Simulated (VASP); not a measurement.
ZrTiN2, 4 atoms in the cell. It takes space group P4/mmm (No. 123, tetragonal). The conventional cell has a = 3.159 Å, b = 3.159 Å, c = 4.460 Å, α = 90.00°, β = 90.00°, γ = 90.00°. Zr (site symmetry 4/mmm) has 6 N at 2.23 Å within 2.9 Å. Within 2.9 Å of Ti (site symmetry 4/mmm) lie 6 N at 2.23 Å. Within 2.9 Å of N (site symmetry 4/mmm) lie 2 Zr at 2.23 Å and 4 Ti at 2.23 Å. Within 2.9 Å of N (site symmetry 4/mmm) lie 2 Ti at 2.23 Å and 4 Zr at 2.23 Å. 

| Item | Value |
| --- | --- |
| Program | VASP 6.6.1 |
| Task | relaxation of cell and atoms |
| Functional | LDA |
| Potentials or basis | VASP PAW LDA potentials, release 64 (Zr_sv, Ti_sv, N) |
| Cutoff | 600 eV |
| k mesh | 8 × 8 × 5 |
| Occupations | methfessel-paxton, width 0.1 eV |
| Spin | no spin polarisation |
| Dipole correction | no |
| Further INCAR settings | ALGO = Normal; EDIFF = 1e-06; IBRION = 2; EDIFFG = -0.005; NSW = 80; ISIF = 3 |

Potentials or basis: VASP PAW LDA potentials, release 64 (Zr_sv, Ti_sv, N).

Run with:

```bash
$ cat potpaw_LDA.64/Zr_sv/POTCAR potpaw_LDA.64/Ti_sv/POTCAR potpaw_LDA.64/N/POTCAR > POTCAR
$ mpirun -np 1 vasp_std > vasp.out
```

Hardware: 1 thread of Intel Xeon 8481C, on a shared host.

Problem. Estimate the wall time of this run.

Solution. It took 4.5 min on 1 thread of Intel Xeon 8481C, with other jobs on the host, peak memory 0.2 GiB. Counts: scf iterations 84, k points 45, ion steps 9.
